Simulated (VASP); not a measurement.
## What goes wrong when TePd is relaxed with a bad input

Aim: see how common mistakes in a VASP relaxation show up, on TePd. The starting structure is a measured crystal structure from the Crystallography Open Database.

Program: VASP 6.6.1. Level of theory: Kohn-Sham DFT with plane waves and PAW; PBEsol. Results are calculated unless marked as measured.

### Step 1. Starting point

It takes space group P6_3/mmc (No. 194, hexagonal). The conventional cell has a = 4.152 Å, b = 4.152 Å, c = 5.672 Å, α = 90.00°, β = 90.00°, γ = 120.00°. Te has 6 Pd at 2.79 Å nearest. Nearest to Pd lie 6 Te at 2.79 Å and 2 Pd at 2.84 Å. Farther neighbours and most contacts between anions are not listed.

Structure file:

```xyz
4
Lattice="4.1521 0.0000 0.0000 -2.0760 3.5958 0.0000 0.0000 0.0000 5.6719" Properties=species:S:1:pos:R:3 pbc="T T T"
Te    2.0761    1.1986    4.2539
Te    0.0000    2.3972    1.4180
Pd    0.0000    0.0000    2.8359
Pd    0.0000    0.0000    0.0000
```

### Step 2. Reference relaxation

The input, INCAR:

```
SYSTEM = TePd
PREC = Accurate
ENCUT = 450
EDIFF = 1E-06
NELM = 100
ISMEAR = 1
SIGMA = 0.15
LREAL = .FALSE.
ALGO = Normal
GGA = PS
NBANDS = 22
LORBIT = 11
LWAVE = .FALSE.
LCHARG = .FALSE.
KPAR = 4
IBRION = 2
NSW = 50
ISIF = 3
EDIFFG = -0.01
```

The input, POSCAR:

```
TePd
1.0
    4.1521000000      0.0000000000      0.0000000000
   -2.0760500000      3.5958240791      0.0000000000
    0.0000000000      0.0000000000      5.6719000000
Te Pd
2 2
Direct
    0.6666666667      0.3333333333      0.7500000000
    0.3333333333      0.6666666667      0.2500000000
    0.0000000000      0.0000000000      0.5000000000
    0.0000000000      0.0000000000      0.0000000000
```

The input, KPOINTS:

```
Automatic mesh
0
Gamma
10 10 6
0 0 0
```

The projector-augmented-wave data sets are Te and Pd (PBE family, release 64).

The run is started by

```
mpirun -np 4 vasp_std
```

The log of the run:

```text
[banner, memory and clock lines left out]
running    4 mpi-ranks, on    1 nodes
 distrk:  each k-point on    1 cores,    4 groups
 distr:  one band on    1 cores,    1 groups

 POSCAR found type information on POSCAR TePd
 POSCAR found :  2 types and       4 ions
|                                                                             |
|               ----> ADVICE to this user running VASP <----                  |
|                                                                             |
|     You enforced a specific xc type in the INCAR file but a different       |
|     [... a line on the potential file left out ...]
|     I HOPE YOU KNOW WHAT YOU ARE DOING!                                     |
|                                                                             |

 LDA part: xc-table for (Slater+PW92), standard interpolation
 POSCAR, INCAR and KPOINTS ok, starting setup
 FFT: planning ... GRIDC
 FFT: planning ... GRID_SOFT
 FFT: planning ... GRID
 WAVECAR not read
 entering main loop
       N       E                     dE             d eps       ncg     rms          rms(c)
DAV:   1     0.155970665310E+03    0.15597E+03   -0.12814E+04  2472   0.114E+03
DAV:   2    -0.142127126248E+02   -0.17018E+03   -0.15950E+03  2788   0.243E+02
DAV:   3    -0.207158349374E+02   -0.65031E+01   -0.63721E+01  2934   0.475E+01
DAV:   4    -0.208109651819E+02   -0.95130E-01   -0.95099E-01  2906   0.621E+00
DAV:   5    -0.208128223807E+02   -0.18572E-02   -0.18571E-02  2980   0.818E-01    0.157E+01
DAV:   6    -0.205842125578E+02    0.22861E+00   -0.72327E-01  2584   0.799E+00    0.926E+00
DAV:   7    -0.205406080037E+02    0.43605E-01   -0.29057E-01  2584   0.528E+00    0.267E+00
DAV:   8    -0.205018852581E+02    0.38723E-01   -0.15321E-01  2566   0.392E+00    0.108E+00
DAV:   9    -0.205022249721E+02   -0.33971E-03   -0.53218E-03  2908   0.430E-01    0.796E-01
DAV:  10    -0.205017240990E+02    0.50087E-03   -0.49519E-03  2632   0.570E-01    0.262E-01
DAV:  11    -0.205014568378E+02    0.26726E-03   -0.36708E-04  2800   0.204E-01    0.207E-01
DAV:  12    -0.205014270912E+02    0.29747E-04   -0.94224E-05  2698   0.630E-02    0.751E-02
DAV:  13    -0.205014201003E+02    0.69909E-05   -0.89915E-06  2890   0.230E-02    0.223E-02
DAV:  14    -0.205014177395E+02    0.23609E-05   -0.36789E-06  2272   0.176E-02    0.748E-03
DAV:  15    -0.205014173859E+02    0.35357E-06   -0.11802E-06  1346   0.868E-03
   1 F= -.20501417E+02 E0= -.20500316E+02  d E =-.205014E+02
[...]
2 F= -.20502561E+02 E0= -.20501459E+02  d E =-.114316E-02
[...]
3 F= -.20504275E+02 E0= -.20503170E+02  d E =-.285802E-02
[...]
4 F= -.20505334E+02 E0= -.20504282E+02  d E =-.105812E-02
 trial-energy change:   -0.001058  1 .order   -0.001077   -0.001573   -0.000580
 step:   1.5756(harm=  1.4471)  dis= 0.00000  next Energy=   -20.505537 (dE=-0.126E-02)
 bond charge predicted
       N       E                     dE             d eps       ncg     rms          rms(c)
DAV:   1    -0.205071055448E+02   -0.17716E-02   -0.83954E-02  2596   0.193E+00    0.227E-01
DAV:   2    -0.205058645906E+02    0.12410E-02   -0.27435E-03  2636   0.529E-01    0.123E-01
DAV:   3    -0.205055606822E+02    0.30391E-03   -0.53431E-04  2800   0.222E-01    0.638E-02
DAV:   4    -0.205054581330E+02    0.10255E-03   -0.17072E-04  2724   0.974E-02    0.216E-02
DAV:   5    -0.205054574126E+02    0.72039E-06   -0.14033E-05  2918   0.256E-02    0.146E-02
DAV:   6    -0.205054571437E+02    0.26893E-06   -0.95724E-07  1412   0.762E-03
   5 F= -.20505457E+02 E0= -.20504439E+02  d E =-.118174E-02
 curvature:  -0.81 expect dE=-0.174E-04 dE for cont linesearch -0.158E-04
 trial: gam= 0.00000 g(F)=  0.174E-47 g(S)=  0.215E-04 ort =-0.200E-03 (trialstep = 0.105E+01)
 search vector abs. value=  0.215E-04
 reached required accuracy - stopping structural energy minimisation
```

Run time: 1.9 min. Hardware: 4 MPI ranks of AMD EPYC 7R43, shared host; peak memory 0.82 GiB; 7.3 min of CPU time.

The logs omit lines about the potential files and the build; timing stands in the text.

From OUTCAR (step 2):

```text
ion  position               nearest neighbor table
   1  0.667  0.333  0.750-   3 2.79   4 2.79   3 2.79   4 2.79   3 2.79   4 2.79
   2  0.333  0.667  0.250-   3 2.79   4 2.79   3 2.79   4 2.79   3 2.79   4 2.79
   3  0.000  0.000  0.500-   1 2.79   2 2.79   1 2.79   2 2.79   1 2.79   2 2.79   4 2.84   4 2.84

  LATTYP: Found a hexagonal cell.
 ALAT       =     4.1521000000
 C/A-ratio  =     1.3660316466

 Subroutine GETGRP returns: Found 24 space group operations
 (whereof 12 operations were pure point group operations)

The static configuration has the point symmetry D_3d.
 The point group associated with its full space group is D_6h.

 Found     56 irreducible k-points:

   k-points           NKPTS =     56   k-points in BZ     NKDIM =     56   number of bands    NBANDS=     22

   dimension x,y,z NGX =    30 NGY =   30 NGZ =   40
   dimension x,y,z NGXF=    60 NGYF=   60 NGZF=   80

   ENCUT  =  450.0 eV  33.07 Ry    5.75 a.u.   7.18  7.18  9.81*2*pi/ulx,y,z

   NELECT =      32.0000    total number of electrons

 k-points in reciprocal lattice and weights: Automatic mesh
   0.00000000  0.00000000  0.00000000       0.002
   0.10000000 -0.00000000  0.00000000       0.010
   0.20000000 -0.00000000  0.00000000       0.010
   0.30000000 -0.00000000  0.00000000       0.010
   0.40000000 -0.00000000  0.00000000       0.010
   0.50000000  0.00000000  0.00000000       0.005
   0.10000000  0.10000000  0.00000000       0.010
   0.20000000  0.10000000  0.00000000       0.020
   0.30000000  0.10000000  0.00000000       0.020
[...]
0.40000000  0.20000000  0.50000000       0.010
   0.30000000  0.30000000  0.50000000       0.010

 average (electrostatic) potential at core
       1 -85.8364       2 -85.8364       3 -71.4905       4 -71.4905

 E-fermi :   9.1633

 k-point     1 :       0.0000    0.0000    0.0000
  band No.  band energies     occupation
    ...
     11       7.0544      2.00000
     12       7.0544      2.00000
     13       8.0552      2.00000
     14       8.0552      2.00000
     15       9.0159      2.04640
     16       9.7205     -0.00000
     17      10.9659     -0.00000
     18      10.9659     -0.00000
     19      11.3981     -0.00000
     20      12.5057      0.00000
    ...

 k-point     2 :       0.1000   -0.0000    0.0000
  band No.  band energies     occupation
    ...
     11       7.0350      2.00000
     12       7.0546      2.00000
     13       7.5446      2.00000
     14       7.9596      2.00000
     15       8.9515      2.06267
     16       9.8672     -0.00000
     17      10.2375     -0.00000
     18      10.9057     -0.00000
     19      12.1934      0.00000
     20      13.1648      0.00000
    ...

 k-point     3 :       0.2000   -0.0000    0.0000
  band No.  band energies     occupation
    ...
     11       6.8210      2.00000
     12       6.9955      2.00000
     13       7.0559      2.00000
     14       7.6218      2.00000
     15       8.7214      2.00025
     16       9.3644     -0.06738
     17      10.1148     -0.00000
     18      10.9335     -0.00000
     19      12.7255      0.00000
     20      14.0720      0.00000
    ...

  Total       -0.0121334     -0.0121334      0.0385689     -0.0000000     -0.0000000      0.0000000
  in kB       -0.2313821     -0.2313821      0.7355045     -0.0000000     -0.0000000      0.0000000
  external PRESSURE =       0.0909134 kB  Pullay stress =       0.0000000 kB

  energy-cutoff  :      450.00
  volume of cell :       84.02
      direct lattice vectors                 reciprocal lattice vectors
     4.159541174 -0.000000000  0.000000000     0.240411131  0.138801431  0.000000000
    -2.079770587  3.602268325 -0.000000000     0.000000000  0.277602863  0.000000000
    -0.000000000 -0.000000000  5.607140662    -0.000000000  0.000000000  0.178344019

 POSITION                                       TOTAL-FORCE (eV/Angst)
 -----------------------------------------------------------------------------------
      2.07977      1.20076      4.20536        -0.000000     -0.000000      0.000000
     -0.00000      2.40151      1.40179         0.000000      0.000000      0.000000
     -2.07977      3.60227      2.80357        -0.000000     -0.000000      0.000000
     -2.07977      3.60227     -0.00000         0.000000     -0.000000      0.000000
 -----------------------------------------------------------------------------------
    total drift:                               -0.000000      0.000000     -0.000000

  FREE ENERGIE OF THE ION-ELECTRON SYSTEM (eV)
  ---------------------------------------------------
  free  energy   TOTEN  =       -20.5054571437 eV

  energy  without entropy=      -20.5024017088  energy(sigma->0) =      -20.50443867

 reached required accuracy - stopping structural energy minimisation

 total charge
# of ion       s       p       d       tot
------------------------------------------
    1        1.401   1.823   0.080   3.303
    2        1.401   1.823   0.080   3.303
    3        0.427   0.476   8.615   9.519
    4        0.427   0.476   8.615   9.519
--------------------------------------------------
tot          3.656   4.599  17.389  25.644

[... 3 further parts left out ...]
```

CONTCAR:

```
TePd
   1.00000000000000
     4.1595411743933504   -0.0000000000000000    0.0000000000000000
    -2.0797705871966752    3.6022683251588798   -0.0000000000000000
    -0.0000000000000000   -0.0000000000000000    5.6071406624391020
  Te              Pd
     2     2
Direct
     0.6666666667000030    0.3333333332999970    0.7500000000000000
     0.3333333332999970    0.6666666667000030    0.2500000000000000
     0.0000000000000000    1.0000000000000000    0.5000000000000000
     0.0000000000000000    1.0000000000000000    0.0000000000000000
```

The PAW data sets were made with PBE, which is usual practice but a small mismatch for other functionals. The run keeps the 24 symmetry operations of its start, so it cannot find a distortion of lower symmetry.

The reference relaxation ends at 21.004 Å³ an atom.

### Step 3. Relaxation with a cutoff far too low

A slip made on purpose: a cutoff far too low. Against step 2 the input has PREC = Normal and ENCUT = 140 (also changed: NELM).

Changes to INCAR since step 2:

```diff
@@ -1,6 +1,6 @@
 SYSTEM = TePd
-PREC = Accurate
-ENCUT = 450
+PREC = Normal
+ENCUT = 140
 EDIFF = 1E-06
-NELM = 100
+NELM = 60
 ISMEAR = 1
```

POSCAR is that of step 2.

KPOINTS is that of step 2.

The run is started by

```
mpirun -np 4 vasp_std
```

The log of the run:

```text
[banner, memory and clock lines left out]
running    4 mpi-ranks, on    1 nodes
[...]
[... a notice as in an earlier step ...]

 LDA part: xc-table for (Slater+PW92), standard interpolation
 POSCAR, INCAR and KPOINTS ok, starting setup
[...]
entering main loop
       N       E                     dE             d eps       ncg     rms          rms(c)
DAV:   1     0.435011785581E+02    0.43501E+02   -0.63317E+03  2968   0.420E+02
DAV:   2    -0.190284976277E+02   -0.62530E+02   -0.58420E+02  3078   0.116E+02
DAV:   3    -0.207975072080E+02   -0.17690E+01   -0.17510E+01  2886   0.194E+01
DAV:   4    -0.208141097849E+02   -0.16603E-01   -0.16593E-01  2794   0.192E+00
[...]
DAV:  12    -0.158271890612E+02    0.15001E-04   -0.37886E-05  2634   0.406E-02    0.126E-01
DAV:  13    -0.158271865050E+02    0.25562E-05   -0.86367E-06  2820   0.190E-02    0.985E-02
DAV:  14    -0.158271864781E+02    0.26860E-07   -0.50582E-07  1442   0.462E-03
   1 F= -.15827186E+02 E0= -.15825434E+02  d E =-.158272E+02
[...]
|     EEEEE    RRRRRR   RRRRRR   O     O  RRRRRR       #       #       #      |
|     E        R   R    R   R    O     O  R   R                               |
|     E        R    R   R    R   O     O  R    R      ###     ###     ###     |
|     EEEEEEE  R     R  R     R  OOOOOOO  R     R     ###     ###     ###     |
|                                                                             |
|     Orbital orthonormalization failed in the inversion of matrix            |
|     LAPACK: Routine ZPOTRF failed! kpoint: 1 spin: 1                        |
|                                                                             |
|     Possible solutions for this issue are:                                  |
|     - Please check whether the atoms are too close to each other.           |
|     - Decreasing POTIM might help during relaxations or MDs.                |
|     - Deleting CHGCAR or WAVECAR if incompatible with the structure.        |
|     - Try calculating without symmetrizing (ISYM = 0 or ISYM = -1).         |
|     - As last resort: using a different PAW for some of the atoms.          |
|                                                                             |
|       ---->  I REFUSE TO CONTINUE WITH THIS SICK JOB ... BYE!!! <----       |
|                                                                             |

1
1
1
1
```

Run time: 10 s. Hardware: 4 MPI ranks.

VASP stopped with this message: “Orbital orthonormalization failed in the inversion of matrix LAPACK: Routine ZPOTRF failed! kpoint: 1 spin: 1”.

### Step 4. Relaxation with the cell held fixed (ISIF = 2)

A slip made on purpose: the cell held fixed (ISIF = 2). Against step 2 the input has ISIF = 2 (also changed: NELM).

Changes to INCAR since step 3:

```diff
@@ -1,4 +1,4 @@
 SYSTEM = TePd
-PREC = Normal
-ENCUT = 140
+PREC = Accurate
+ENCUT = 450
 EDIFF = 1E-06
@@ -17,3 +17,3 @@
 NSW = 50
-ISIF = 3
+ISIF = 2
 EDIFFG = -0.01
```

POSCAR is that of step 3.

KPOINTS is that of step 3.

The run is started by

```
mpirun -np 4 vasp_std
```

The log of the run:

```text
[... set-up lines as in an earlier step ...]
 entering main loop
       N       E                     dE             d eps       ncg     rms          rms(c)
[... 15 cycles as in an earlier step ...]
   1 F= -.20501417E+02 E0= -.20500316E+02  d E =-.205014E+02
[...]
reached required accuracy - stopping structural energy minimisation
```

It took 39 s on 4 MPI ranks; peak memory 0.8 GiB; 2.4 min of CPU time.

OUTCAR, selected parts (step 4):

```text
  Total       -0.2765297     -0.2765297     -0.8201665      0.0000000      0.0000000      0.0000000
  in kB       -5.2318771     -5.2318771    -15.5173581      0.0000000      0.0000000      0.0000000
  external PRESSURE =      -8.6603707 kB  Pullay stress =       0.0000000 kB

 POSITION                                       TOTAL-FORCE (eV/Angst)
 -----------------------------------------------------------------------------------
      2.07605      1.19861      4.25392         0.000000      0.000000      0.000000
     -0.00000      2.39722      1.41797        -0.000000     -0.000000      0.000000
      0.00000      0.00000      2.83595         0.000000      0.000000      0.000000
      0.00000      0.00000      0.00000         0.000000      0.000000      0.000000
 -----------------------------------------------------------------------------------
    total drift:                               -0.000000      0.000000     -0.000000

  FREE ENERGIE OF THE ION-ELECTRON SYSTEM (eV)
  ---------------------------------------------------
  free  energy   TOTEN  =       -20.5014173859 eV

  energy  without entropy=      -20.4981125618  energy(sigma->0) =      -20.50031578

[... 2 parts as in an earlier step ...]

[... 2 further parts left out ...]
[key lines of the parts left out:]
E-fermi :   9.0451
```

With the cell held fixed (ISIF = 2) the cell ends at 21.171 Å³ an atom, +0.79 % from the reference, a by -0.2 % and c by +1.2 %.

### Step 5. Relaxation with a k mesh far too coarse

A slip made on purpose: a k mesh far too coarse. Against step 2 the input has a 2×2×2 mesh (also changed: NELM, NCORE and KPAR).

Changes to INCAR since step 4:

```diff
@@ -14,6 +14,6 @@
 LCHARG = .FALSE.
-KPAR = 4
+NCORE = 4
 IBRION = 2
 NSW = 50
-ISIF = 2
+ISIF = 3
 EDIFFG = -0.01
```

POSCAR is that of step 4.

The input, KPOINTS:

```
Automatic mesh
0
Gamma
2 2 2
0 0 0
```

The run is started by

```
mpirun -np 4 vasp_std
```

The log of the run:

```text
[banner, memory and clock lines left out]
running    4 mpi-ranks, on    1 nodes
[...]
[... a notice as in an earlier step ...]

 LDA part: xc-table for (Slater+PW92), standard interpolation
 POSCAR, INCAR and KPOINTS ok, starting setup
[...]
entering main loop
       N       E                     dE             d eps       ncg     rms          rms(c)
DAV:   1     0.148904975783E+03    0.14890E+03   -0.12891E+04   176   0.114E+03
DAV:   2    -0.145105050506E+02   -0.16342E+03   -0.15362E+03   200   0.238E+02
DAV:   3    -0.204531651908E+02   -0.59427E+01   -0.58314E+01   206   0.458E+01
DAV:   4    -0.205305736348E+02   -0.77408E-01   -0.77378E-01   204   0.562E+00
[...]
DAV:  11    -0.201565649660E+02    0.16563E-04   -0.41382E-05   194   0.419E-02    0.323E-02
DAV:  12    -0.201565687625E+02   -0.37965E-05   -0.98722E-06   176   0.178E-02    0.255E-02
DAV:  13    -0.201565679119E+02    0.85067E-06   -0.13575E-06   124   0.102E-02
   1 F= -.20156568E+02 E0= -.20146395E+02  d E =-.201566E+02
[... from here on, the cycles between the ionic steps are left out ...]
   2 F= -.20239467E+02 E0= -.20229114E+02  d E =-.828993E-01
   3 F= -.20243522E+02 E0= -.20233081E+02  d E =-.869545E-01
   4 F= -.20241717E+02 E0= -.20231514E+02  d E =0.180546E-02
   5 F= -.20246874E+02 E0= -.20236480E+02  d E =-.335157E-02
   6 F= -.20246872E+02 E0= -.20236477E+02  d E =-.334969E-02
   7 F= -.20246887E+02 E0= -.20236501E+02  d E =-.148040E-04
 trial-energy change:   -0.000015  1 .order   -0.000014   -0.000024   -0.000004
 step:   1.1295(harm=  1.1295)  dis= 0.00000  next Energy=   -20.246887 (dE=-0.147E-04)
 reached required accuracy - stopping structural energy minimisation
```

Wall time 17 s (4 MPI ranks); peak memory 0.32 GiB.

[end of part 1 of 2]

[Lines on the potential files, build, host, timing and source positions are cut from VASP's logs without a mark.]

[Logs are printed without paths, hosts, clocks, repeated set-up lines and the standing remarks that a program may print on its own settings, such as how far it seeks lower states.]

[Hosts, paths, dates, database ids (printed as entryN), source tags and the programs' standing remarks are cut or masked in the printed files.]
